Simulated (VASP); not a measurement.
Input of a VASP 6.6.1 run:

INCAR

```
  PREC = Accurate
  ENCUT = 520
  EDIFF = 1E-7
  ISMEAR = -1
  SIGMA = 0.05
  LREAL = False
  LASPH = True
  NELM = 150
  ALGO = Normal
  ISIF = 2
  LWAVE = False
  LCHARG = False
  ISPIN = 2
  MAGMOM = 4.5 0
  LORBIT = 11
  LMAXMIX = 6
  GGA = PE
  NBANDS = 24
```

The input KPOINTS:

```
Automatic mesh
0
Gamma
  8 8 8
```

File POSCAR:

```
ErAs
1.0
    0.0000000000      2.8660000000      2.8660000000
    2.8660000000      0.0000000000      2.8660000000
    2.8660000000      2.8660000000      0.0000000000
Er As
1 1
Direct
    0.0000000000      0.0000000000      0.0000000000
    0.5000000000      0.5000000000      0.5000000000
```

Potentials or basis: VASP PAW PBE potentials, release 64 (Er, As).

The run is started by

```bash
$ cat potpaw_PBE.64/Er/POTCAR potpaw_PBE.64/As/POTCAR > POTCAR
$ mpirun -np 1 vasp_std > vasp.out
```

Task: Predict the net moment.

Result: 2.78 μB per cell.

Task: Predict the site moments.

Result: Er +2.65; As +0.03 μB.

Caveat: the magnetic or orbital state may not be the lowest. The state reached can hang on the start; a lower one may exist.

The PBE single point behind this (2 atoms in its input) took 4.5 min (wall time) on one MPI rank of Intel Xeon Platinum 8488C (Sapphire Rapids). The host was shared, so the time is rough.
